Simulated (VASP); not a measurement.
The system is PmSe.

```
CELL_PARAMETERS angstrom
0.00000 2.96054 2.96054
2.96054 0.00000 2.96054
2.96054 2.96054 0.00000
ATOMIC_POSITIONS crystal
Pm 0.00000 0.00000 0.00000
Se 0.50000 0.50000 0.50000
```

The cell comes from a database or a generator and needn't be the stable form of this composition.

* Program: VASP 6.6.1
* Task: relaxation of cell and atoms
* Functional: r2SCAN
* Dispersion: D3(BJ)
* Potentials or basis: VASP PAW PBE potentials, release 64 (Pm, Se)
* Cutoff: 600 eV
* k mesh: 8 × 8 × 8
* Occupations: gaussian, width 0.05 eV
* Spin: collinear spin, ferromagnetic start
* Starting moments: [4.0, 0.0] μB

At the start: pressure 2.7 GPa; volume 25.95 Å³/atom.

Task: How do energy, volume and symmetry change on relaxing?

Result: Over 3 steps the energy falls by 8.8 meV/atom and the volume is 27.07 Å³/atom (+4.3 %); space group Fm-3m (No. 225, to 0.05 Å); moment 4.85 μB per cell.

Step by step:
| step | energy change (eV) | largest force (eV/Å) | pressure (GPa) | volume (Å³) |
| --- | --- | --- | --- | --- |
| 1 | 0.0000 | 0.0000 | 2.65 | 51.90 |
| 2 | -0.0145 | 0.0000 | -0.97 | 55.19 |
| 3 | -0.0177 | 0.0000 | 0.04 | 54.15 |

Final structure:
```xyz
2
Lattice="0.0000 3.0028 3.0028 3.0028 0.0000 3.0028 3.0028 3.0028 0.0000" Properties=species:S:1:pos:R:3 pbc="T T T"
Pm    0.0000    0.0000    0.0000
Se    3.0028    3.0028    3.0028
```

Caveat: the magnetic or orbital state may not be the lowest; the PAW data sets were made with another functional, which shifts forces and pressure a little; without U or exact exchange the f levels are misplaced, which can close gaps and shift moments and volumes; pairwise dispersion overbinds metals, which lowers pressure and volume.

The r2SCAN+D3(BJ) cell relaxation behind this (2 atoms in its input) took 7.8 min of wall time on one MPI rank of Intel Xeon Platinum 8559C (Emerald Rapids). Launch command: `mpirun -np 1 vasp_std > vasp.out`. The host was shared with other jobs.
